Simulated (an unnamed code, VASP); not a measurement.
# Hf29In10Ga10As20O58 (amorphous HfO2 against InGaAs(110), 11.9 A): VASP beside the unnamed code

Aim: how closely do two programs agree when they are given the same cell, functional and k mesh? Of the first pair: The structure shown is the start of the unnamed-code relaxation below; VASP solves that cell, so the two are compared at the walk's first step.

Program: the unnamed code. Level of theory: plane waves, with VASP 6.6.1 beside it; PBE. Results are calculated unless marked as measured.

## Step 1: The starting structure

The cell holds 127 atoms: 10 In, 20 As, 10 Ga, 29 Hf and 58 O. Its edges and angles: a = 11.900 Å, b = 8.415 Å, c = 22.749 Å, α = 90.0°, β = 90.0°, γ = 90.0°. It derives from InGaAs2 (5 planes of zincblende GaAs(110)). A slab of 5 planes of zincblende GaAs(110) (starting lattice constant a = 5.95 A), 11.90 x 8.41 A in plane, 50 % of Ga replaced at random by In. 87 atoms (29 Hf, 58 O) packed at random between the slab and its periodic image at 8.5 g/cm^3 (a layer of 11.9 A) and pushed apart as soft spheres. Langevin MD at fixed cell with the MACE-MP-0b2 small potential (Batatia et al., arXiv:2401.00096), steps of 2 fs: 0.84 ps at 3200 K with the crystal held, 3200 to 550 K in 2.4 ps with the crystal held, 550 to 300 K in 1.2 ps with its inner planes held; soft walls kept the melt out of the crystal while it was held. Then all atoms and the cell's height relaxed. The structure's axis is c.

## Step 2: unnamed code: relaxation, PBE

The unnamed code runs on its default PAW (the set named soft_2) files.

The two programs are compared at the cell with which this relaxation starts, whose forces are those of its first step.

File input.yaml:

```yaml
crystal:
  lattice:
    - [11.9, 0.0, 0.0]
    - [0.0, 8.41457, 0.0]
    - [0.0, 0.0, 22.74856]
  atoms:
    - { symbol: In, position: [0.99219, 0.00432, 0.31843] }
    - { symbol: As, position: [0.1261, 0.0203, 0.03786] }
    - { symbol: Ga, position: [0.24736, 0.76883, 0.04973] }
    - { symbol: As, position: [0.3877, 0.76455, 0.13042] }
    - { symbol: In, position: [0.25285, 0.29432, 0.04013] }
    - { symbol: As, position: [0.38998, 0.26539, 0.13183] }
    - { symbol: In, position: [0.99021, 0.01524, 0.12883] }
    - { symbol: As, position: [0.1177, 0.00787, 0.2227] }
    - { symbol: Ga, position: [0.98926, 0.5176, 0.13131] }
    - { symbol: As, position: [0.10846, 0.5075, 0.22201] }
    - { symbol: In, position: [0.24677, 0.25996, 0.22157] }
    - { symbol: As, position: [0.37174, 0.24043, 0.31681] }
    - { symbol: In, position: [0.24585, 0.75528, 0.22093] }
    - { symbol: As, position: [0.38099, 0.76472, 0.31196] }
    - { symbol: Ga, position: [0.9948, 0.50537, 0.31487] }
    - { symbol: As, position: [0.11465, 0.54533, 0.0446] }
    - { symbol: As, position: [0.10903, 0.99097, 0.41507] }
    - { symbol: In, position: [0.26413, 0.76764, 0.41053] }
    - { symbol: In, position: [0.24507, 0.23502, 0.41534] }
    - { symbol: As, position: [0.12574, 0.51073, 0.40033] }
    - { symbol: Ga, position: [0.4985, 0.00647, 0.31049] }
    - { symbol: As, position: [0.61833, 0.01303, 0.04001] }
    - { symbol: Ga, position: [0.72958, 0.74723, 0.04472] }
    - { symbol: As, position: [0.86146, 0.75581, 0.13183] }
    - { symbol: Ga, position: [0.73402, 0.27071, 0.04596] }
    - { symbol: As, position: [0.86441, 0.27451, 0.13213] }
    - { symbol: Ga, position: [0.50925, 0.0145, 0.13258] }
    - { symbol: As, position: [0.63046, 0.01156, 0.22467] }
    - { symbol: Ga, position: [0.50733, 0.51381, 0.13037] }
    - { symbol: As, position: [0.63336, 0.50915, 0.218] }
[... 91 atom lines left out ...]
    - { symbol: O, position: [0.34376, 0.20165, 0.49265] }
    - { symbol: O, position: [0.179, 0.19773, 0.58822] }
    - { symbol: O, position: [0.98093, 0.70059, 0.7048] }
    - { symbol: O, position: [0.78964, 0.81989, 0.74935] }
    - { symbol: O, position: [0.01952, 0.5351, 0.79517] }
    - { symbol: O, position: [0.08281, 0.04781, 0.68376] }
kpoints:
  mp_grid: { grid: [1, 1, 1] }
hamiltonian:
  xc: pbe
scf:
  occupations: { method: fermi_dirac, width: 0.025 }
output:
  forces: true
relax:
  f_tol: 0.08
  max_steps: 90
  cell: { fix: [a, b, alpha, beta, gamma] }
```

The run is started by

```bash
$ dft run input.yaml --threads 8 --pin off --max-ram 15872MiB --backend cpu --events-out ev --progress --plain --runs-dir out
```

Numbers of over 12 decimals in the logs are rounded to 6 here.

The program printed:

```text
Engine: dft, aarch64-unknown-linux-gnu
Pseudopotentials: kind: paw
Pseudopotential: In, paw, valence charge 13, recommended cutoff 420 eV (normal), In.paw
Pseudopotential: As, paw, valence charge 15, recommended cutoff 420 eV (normal), As.paw
Pseudopotential: Ga, paw, valence charge 13, recommended cutoff 420 eV (normal), Ga.paw
Pseudopotential: Hf, paw, valence charge 26, recommended cutoff 420 eV (normal), Hf.paw
Pseudopotential: O, paw, valence charge 6, recommended cutoff 420 eV (normal), O.paw
Functional definition: PBE
  parameter kappa = 0.804
  parameter beta = 0.066725
  exchange = pbe_x(kappa = kappa, mu = beta*pi^2/3)
  correlation = pbe_c(beta = beta)
Crystal: 127 atoms, lattice volume = 2277.890 Å³
Basis set: ecut = 420 eV, 44423 PW (Γ), exchange–correlation on 160×120×320 points (8 copies of the dense FFT grid, shifted against one another)
Bands: 998, of which v1, the nominal top of the filled ones, is band 831 counted from 1 (830 counted from 0)
Symmetry: 1 space group operations
Space group: P1 (ITA 1), of the structure as read, at distance tolerance 1.3e-4 Å
k-points: 1
Non-local potential: In, projectors of the file, l = 0: 2, l = 1: 2, l = 2: 2, l = 3: 2
Non-local potential: As, projectors of the file, l = 0: 2, l = 1: 2, l = 2: 3, l = 3: 1
Non-local potential: Ga, projectors of the file, l = 0: 2, l = 1: 2, l = 2: 3, l = 3: 1
Non-local potential: Hf, projectors of the file, l = 0: 3, l = 1: 2, l = 2: 2, l = 3: 3
Non-local potential: O, projectors of the file, l = 0: 2, l = 1: 2, l = 2: 1
PAW form: soft (Blöchl's): semilocal exchange-correlation on the pseudo side does not see the compensation charge
PAW one-centre angular grid: In, 590 points (default); XC on 64 Gauss nodes
PAW one-centre angular grid: As, 590 points (default); XC on 64 Gauss nodes
PAW one-centre angular grid: Ga, 590 points (default); XC on 64 Gauss nodes
PAW one-centre angular grid: Hf, 590 points (default); XC on 64 Gauss nodes
PAW one-centre angular grid: O, 110 points (default); XC on 64 Gauss nodes
Initial density: superposition of atomic densities (neutral atoms: chi_scale 0, normalization atom), corrected by the library's trained network
Initial wavefunctions: pseudopotential atomic-orbital guess
Functional: x = pbe(κ = 0.804, μ = 0.219515), c = pbe(β = 0.066725)
SCF iter   1: F=—  HF=-679892.241203 eV  |F-HF|=—  |Δ(HF+E_count)|=         —  Δρ=5.32e-3  dr2=2.16e0  ethr=1.77e-3  ⟨swp⟩=6.0  Hψ=3409  notcnv=0
preconditioner: auto → Resta (q_TF=auto, 2.589 Å⁻¹)  ε∞=4.8  [insulator: Δε(μ)=0.306 eV  Ē_g=13.918 eV  σ=0.025 eV  W_gap=1.00  n_scr=664 (ndim 8)  ℏωp=27.3 eV  f_vac=0.156  D(μ)=0.35/eV (n_scr^D=0)  ε∞_Penn≈4.8]
SCF iter   2: F=—  HF=-679892.085907 eV  |F-HF|=—  |Δ(HF+E_count)|=   1.55e-1  Δρ=3.82e-3  dr2=3.44e0  ethr=1.30e-4  ⟨swp⟩=2.0  Hψ=1169  notcnv=0  defer=145
preconditioner: auto → LDOS  [insulator: Δε(μ)=0.058 eV  Ē_g=13.911 eV  σ=0.025 eV  W_gap=0.52  n_scr=664 (ndim 8)  ℏωp=27.3 eV  f_vac=0.156  D(μ)=31.30/eV (n_scr^D=142)  ε∞_Penn≈4.8  β→1.0]
SCF iter   3: F=—  HF=-679892.061583 eV  |F-HF|=—  |Δ(HF+E_count)|=   2.43e-2  Δρ=2.43e-3  dr2=9.78e-1  ethr=1.30e-4  ⟨swp⟩=4.0  Hψ=1438  notcnv=0  defer=145
SCF iter   4: F=—  HF=-679892.023088 eV  |F-HF|=—  |Δ(HF+E_count)|=   3.85e-2  Δρ=2.42e-3  dr2=3.60e-1  ethr=5.88e-5  ⟨swp⟩=2.0  Hψ=1722  notcnv=0  defer=145
SCF iter   5: F=—  HF=-679891.984911 eV  |F-HF|=—  |Δ(HF+E_count)|=   3.82e-2  Δρ=5.68e-4  dr2=4.72e-2  ethr=2.17e-5  ⟨swp⟩=2.0  Hψ=1459  notcnv=0  defer=145
SCF iter   6: F=—  HF=-679891.982219 eV  |F-HF|=—  |Δ(HF+E_count)|=   2.69e-3  Δρ=2.31e-4  dr2=1.96e-3  ethr=2.84e-6  ⟨swp⟩=2.0  Hψ=1418  notcnv=0  defer=145
SCF iter   7: F=—  HF=-679891.982178 eV  |F-HF|=—  |Δ(HF+E_count)|=   4.06e-5  Δρ=1.55e-4  dr2=1.34e-3  ethr=1.18e-7  ⟨swp⟩=3.0  Hψ=1491  notcnv=0  defer=145
SCF iter   8: F=—  HF=-679891.982042 eV  |F-HF|=—  |Δ(HF+E_count)|=   1.36e-4  Δρ=6.19e-5  dr2=2.13e-4  ethr=8.09e-8  ⟨swp⟩=2.0  Hψ=1417  notcnv=0  defer=145
SCF iter   9: F=—  HF=-679891.981993 eV  |F-HF|=—  |Δ(HF+E_count)|=   4.94e-5  Δρ=3.43e-5  dr2=7.52e-5  ethr=1.28e-8  ⟨swp⟩=2.0  Hψ=1415  notcnv=0  defer=145
SCF iter  10: F=—  HF=-679891.981774 eV  |F-HF|=—  |Δ(HF+E_count)|=   2.18e-4  Δρ=2.48e-5  dr2=3.29e-5  ethr=4.53e-9  ⟨swp⟩=2.0  Hψ=1694  notcnv=0  defer=145
SCF iter  11: F=—  HF=-679891.981772 eV  |F-HF|=—  |Δ(HF+E_count)|=   2.06e-6  Δρ=1.42e-5  dr2=8.98e-6  ethr=1.98e-9  ⟨swp⟩=2.0  Hψ=1421  notcnv=0  defer=145
SCF iter  12: F=—  HF=-679891.981771 eV  |F-HF|=—  |Δ(HF+E_count)|=   7.73e-7  Δρ=6.51e-6  dr2=1.64e-6  ethr=5.40e-10  ⟨swp⟩=2.0  Hψ=1420  notcnv=0  defer=145
SCF iter  13: F=—  HF=-679891.981771 eV  |F-HF|=—  |Δ(HF+E_count)|=   4.63e-8  Δρ=3.80e-6  dr2=4.88e-7  ethr=9.88e-11  ⟨swp⟩=2.0  Hψ=1420  notcnv=0  defer=145
[...]
- { symbol: Ga, position: [0.502394, 0.025376, 0.311141] }
    - { symbol: As, position: [0.655647, 0.00264022, 0.048412] }
    - { symbol: Ga, position: [0.752893, 0.733762, 0.058405] }
    - { symbol: As, position: [0.868505, 0.762981, 0.144237] }
    - { symbol: Ga, position: [0.752238, 0.274369, 0.051326] }
    - { symbol: As, position: [0.877688, 0.280847, 0.134786] }
    - { symbol: Ga, position: [0.524771, 0.030476, 0.134981] }
    - { symbol: As, position: [0.634011, 0.024278, 0.226656] }
    - { symbol: Ga, position: [0.512159, 0.516538, 0.120794] }
    - { symbol: As, position: [0.629171, 0.514538, 0.212740] }
    - { symbol: Ga, position: [0.753269, 0.271601, 0.221062] }
    - { symbol: As, position: [0.874481, 0.267096, 0.310567] }
    - { symbol: Ga, position: [0.743750, 0.763587, 0.228215] }
    - { symbol: As, position: [0.867995, 0.750178, 0.315964] }
    - { symbol: In, position: [0.518284, 0.508740, 0.312866] }
    - { symbol: As, position: [0.628782, 0.507032, 0.026399] }
    - { symbol: As, position: [0.591876, 1.010254, 0.407014] }
    - { symbol: In, position: [0.725982, 0.754274, 0.406520] }
    - { symbol: In, position: [0.716476, 0.265577, 0.392367] }
    - { symbol: As, position: [0.594377, 0.508383, 0.419965] }
    - { symbol: Hf, position: [0.486434, 0.043163, 0.660557] }
    - { symbol: Hf, position: [0.572728, 0.428134, 0.836254] }
    - { symbol: Hf, position: [0.578811, 0.674488, 0.584855] }
    - { symbol: Hf, position: [0.359520, 0.693521, 0.902244] }
    - { symbol: Hf, position: [0.657619, 0.292198, 0.577976] }
    - { symbol: Hf, position: [0.309829, 0.320186, 0.565163] }
    - { symbol: Hf, position: [1.012905, 0.759376, 0.953187] }
    - { symbol: Hf, position: [0.986849, 0.209026, 0.935987] }
    - { symbol: Hf, position: [0.456732, -0.048185, 0.994919] }
    - { symbol: Hf, position: [0.437544, 0.481681, 0.686938] }
    - { symbol: Hf, position: [0.671489, 0.691380, 0.706133] }
    - { symbol: Hf, position: [0.514881, -0.00450148, 0.837921] }
    - { symbol: Hf, position: [0.847747, 0.628849, 0.807690] }
    - { symbol: Hf, position: [0.932344, 0.946479, 0.708865] }
    - { symbol: Hf, position: [0.194556, 0.210849, 0.709290] }
    - { symbol: Hf, position: [0.822474, 0.514476, 0.940690] }
    - { symbol: Hf, position: [0.309372, 0.225438, 0.906796] }
    - { symbol: Hf, position: [0.055685, 0.030246, 0.586693] }
    - { symbol: Hf, position: [0.320407, 0.865512, 0.748377] }
    - { symbol: Hf, position: [0.911512, 0.524566, 0.643919] }
    - { symbol: Hf, position: [0.783010, 0.936791, 0.555463] }
    - { symbol: Hf, position: [0.280644, 0.725524, 0.570774] }
    - { symbol: Hf, position: [0.124177, 0.944932, 0.841955] }
    - { symbol: Hf, position: [0.988081, 0.744973, 0.501948] }
    - { symbol: Hf, position: [0.800816, 0.077922, 0.816891] }
    - { symbol: Hf, position: [0.692271, 0.289992, 0.709014] }
    - { symbol: Hf, position: [0.120341, 0.478493, 0.852740] }
    - { symbol: Hf, position: [0.451514, -0.00219101, 0.511009] }
    - { symbol: Hf, position: [0.136902, 0.597917, 0.715044] }
    - { symbol: O, position: [0.868613, 0.214622, 0.876283] }
    - { symbol: O, position: [0.260603, 0.00557662, 0.894196] }
    - { symbol: O, position: [0.945465, 0.993326, 0.523223] }
    - { symbol: O, position: [0.968090, 0.978600, 0.797093] }
    - { symbol: O, position: [0.128793, 0.841290, 0.550496] }
    - { symbol: O, position: [0.562361, 0.554080, 0.763731] }
    - { symbol: O, position: [0.506732, 0.265319, 0.708845] }
    - { symbol: O, position: [0.859393, 0.305957, 0.987188] }
    - { symbol: O, position: [0.631226, 0.495630, 0.538304] }
    - { symbol: O, position: [0.493409, 0.558761, 0.893077] }
    - { symbol: O, position: [0.652753, 0.116987, 0.647425] }
    - { symbol: O, position: [0.383960, 0.818480, 0.828739] }
    - { symbol: O, position: [0.817693, 0.777010, 0.490093] }
    - { symbol: O, position: [0.864050, 0.694457, 0.994696] }
    - { symbol: O, position: [0.162548, 0.773811, 0.777698] }
    - { symbol: O, position: [0.674697, 0.950416, 0.847335] }
    - { symbol: O, position: [0.956586, 0.604871, 0.568848] }
    - { symbol: O, position: [0.353399, 0.820359, 0.485251] }
    - { symbol: O, position: [0.182313, 0.398785, 0.768614] }
    - { symbol: O, position: [0.317450, 0.041723, 0.684125] }
    - { symbol: O, position: [0.050429, 0.415567, 0.672478] }
    - { symbol: O, position: [0.040865, 0.596992, 0.443458] }
    - { symbol: O, position: [0.670986, 0.244302, 0.797723] }
    - { symbol: O, position: [0.887266, 0.706854, 0.887204] }
[...]
- { symbol: O, position: [0.485848, 0.970446, 0.752241] }
    - { symbol: O, position: [0.890674, 0.979300, 0.625071] }
    - { symbol: O, position: [0.348784, 0.188436, 0.491081] }
    - { symbol: O, position: [0.169103, 0.197189, 0.576498] }
    - { symbol: O, position: [0.976907, 0.713102, 0.694685] }
    - { symbol: O, position: [0.786139, 0.814186, 0.756939] }
    - { symbol: O, position: [-0.002485, 0.545634, 0.796415] }
    - { symbol: O, position: [0.072604, 0.059449, 0.679206] }
```

It took 23 min on 8 threads of Arm Neoverse V1, shared host; peak memory 5.4 GiB.

## Step 3: VASP: single point, PBE, start cell, pair 1

The same cell, functional, mesh and smearing now go to VASP, with its own data sets.

Lines of VASP's logs that name or quote its potential files are left out.

File INCAR:

```
SYSTEM = Hf29In10Ga10As20O58
PREC = Accurate
ENCUT = 520
EDIFF = 1E-06
NELM = 120
ISMEAR = -1
SIGMA = 0.025
LREAL = Auto
ALGO = Normal
GGA = PE
NBANDS = 592
LASPH = .TRUE.
LORBIT = 11
LWAVE = .FALSE.
LCHARG = .FALSE.
ISIF = 2
GGA_COMPAT = .FALSE.
EFERMI = MIDGAP
NCORE = 4
```

File POSCAR:

```
Hf29In10Ga10As20O58
1.0
   11.9000000000      0.0000000000      0.0000000000
    0.0000000000      8.4145700000      0.0000000000
    0.0000000000      0.0000000000     22.7485600000
In As Ga Hf O
10 20 10 29 58
Direct
    0.9921932773      0.0043258301      0.3184289467
    0.2528487395      0.2943228234      0.0401300126
    0.9902100840      0.0152354785      0.1288301325
    0.2467731092      0.2599657499      0.2215700686
    0.2458487395      0.7552851780      0.2209282697
    0.2641260504      0.7676446925      0.4105314798
    0.2450672269      0.2350209220      0.4153405754
    0.5004537815      0.4983855384      0.3106306509
    0.7239495798      0.7448033589      0.4061092219
    0.7222100840      0.2437557712      0.4076917396
    0.1261008403      0.0202981258      0.0378617372
    0.3876974790      0.7645548139      0.1304214421
    0.3899831933      0.2653849216      0.1318281245
    0.1176974790      0.0078673064      0.2226998104
    0.1084621849      0.5075006804      0.2220096569
    0.3717394958      0.2404282096      0.3168112619
    0.3809915966      0.7647211919      0.3119582075
    0.1146470588      0.5453279253      0.0446006253
    0.1090336134      0.9909716123      0.4150680307
    0.1257394958      0.5107331688      0.4003286362
    0.6183277311      0.0130250268      0.0400113238
    0.8614621849      0.7558080805      0.1318281245
    0.8644117647      0.2745119477      0.1321314404
    0.6304621849      0.0115632766      0.2246691659
    0.6333613445      0.5091525770      0.2180006119
    0.8678067227      0.2669536292      0.3157386665
    0.8654285714      0.7422958036      0.3149386159
    0.6065042017      0.5072154608      0.0362704277
    0.5877058824      0.9954281680      0.4060520754
    0.5895378151      0.4977556785      0.4133404488
[... 91 atom lines left out ...]
    0.3437563025      0.2016502329      0.4926509634
    0.1790000000      0.1977284638      0.5882218479
    0.9809327731      0.7005943263      0.7048006555
    0.7896386555      0.8198874096      0.7493485302
    0.0195210084      0.5350956733      0.7951712108
    0.0828067227      0.0478099297      0.6837619612
```

File KPOINTS:

```
Automatic mesh
0
Gamma
1 1 1
0 0 0
```

Potentials, in the order of the species: In_d, As, Ga_d, Hf_pv and O (PBE family, release 64).

The run is started by

```bash
$ mpirun -np 16 vasp_gam
```

The program printed:

```text
[banner, memory and clock lines left out]
running   16 mpi-ranks, on    1 nodes
[...]
LDA part: xc-table for (Slater+PW92), standard interpolation
 POSCAR, INCAR and KPOINTS ok, starting setup
[...]
entering main loop
       N       E                     dE             d eps       ncg     rms          rms(c)
DAV:   1     0.196134536276E+05    0.19613E+05   -0.45504E+05  1184   0.217E+03
DAV:   2     0.379745137012E+04   -0.15816E+05   -0.15194E+05  1232   0.664E+02
DAV:   3    -0.429893367174E+03   -0.42273E+04   -0.39582E+04  1464   0.282E+02
DAV:   4    -0.112513643634E+04   -0.69524E+03   -0.67415E+03  1744   0.118E+02
[...]
DAV:  28    -0.100419111346E+04    0.25031E-06   -0.11978E-05  1488   0.596E-03    0.164E-02
DAV:  29    -0.100419111050E+04    0.29595E-05   -0.13158E-05  1120   0.567E-03    0.119E-02
DAV:  30    -0.100419111009E+04    0.41196E-06   -0.55120E-06  1296   0.567E-03
   1 F= -.10041911E+04 E0= -.10041726E+04  d E =-.369877E-01
```

OUTCAR, selected parts (step 3):

```text
  FREE ENERGIE OF THE ION-ELECTRON SYSTEM (eV)
  ---------------------------------------------------
  free  energy   TOTEN  =     -1004.1911100879 eV

  energy  without entropy=    -1004.1541223829  energy(sigma->0) =    -1004.17261624
```

The run ends at a pressure of -0.27 GPa, with forces up to 1.9 eV/Å.

## Step 4: Side by side

Known differences besides the potentials themselves: the data sets hold 1662 valence electrons in the unnamed code (on its default PAW (the set named soft_2) files) and 998 in VASP; the cutoff is 420 eV in the unnamed code and 520 eV in VASP (PREC = Accurate, projectors in real space). Total energies have different zeros and are not compared.

Forces on 8 of the 127 atoms, those with the largest forces and the largest differences (eV/Å; atoms numbered as in POSCAR):

```csv
atom,"unnamed code x, y, z","VASP x, y, z"
Hf46,"0.077, -0.188, -1.561","0.010, -0.195, -1.500"
Hf47,"0.164, 0.179, 1.965","0.080, 0.128, 1.709"
Hf48,"0.161, -0.473, 1.561","0.082, -0.388, 1.336"
Hf49,"0.364, 0.393, 0.845","0.313, 0.346, 0.624"
Hf56,"-0.703, 0.125, 1.611","-0.522, 0.161, 1.539"
Hf68,"-0.363, -0.019, -2.035","-0.425, -0.069, -1.864"
O77,"1.160, 0.081, -0.897","1.265, 0.122, -1.036"
O83,"1.086, -0.434, -1.008","1.207, -0.488, -1.127"
```

The forces differ by 52 meV/Å r.m.s., which is 12.0 % of the r.m.s. force of 0.436 eV/Å (both taken over all components).

(Part 1 of 2 ends here.)

[Lines on the potential files, build, host, timing and source positions are cut from VASP's logs without a mark.]

[Logs are printed without paths, hosts, clocks, repeated set-up lines and the standing remarks that a program may print on its own settings, such as how far it seeks lower states.]

[Hosts, paths, dates, database ids (printed as entryN), source tags and the programs' standing remarks are cut or masked in the printed files.]

[VASP runs that did not converge can be left out without a line of their own.]
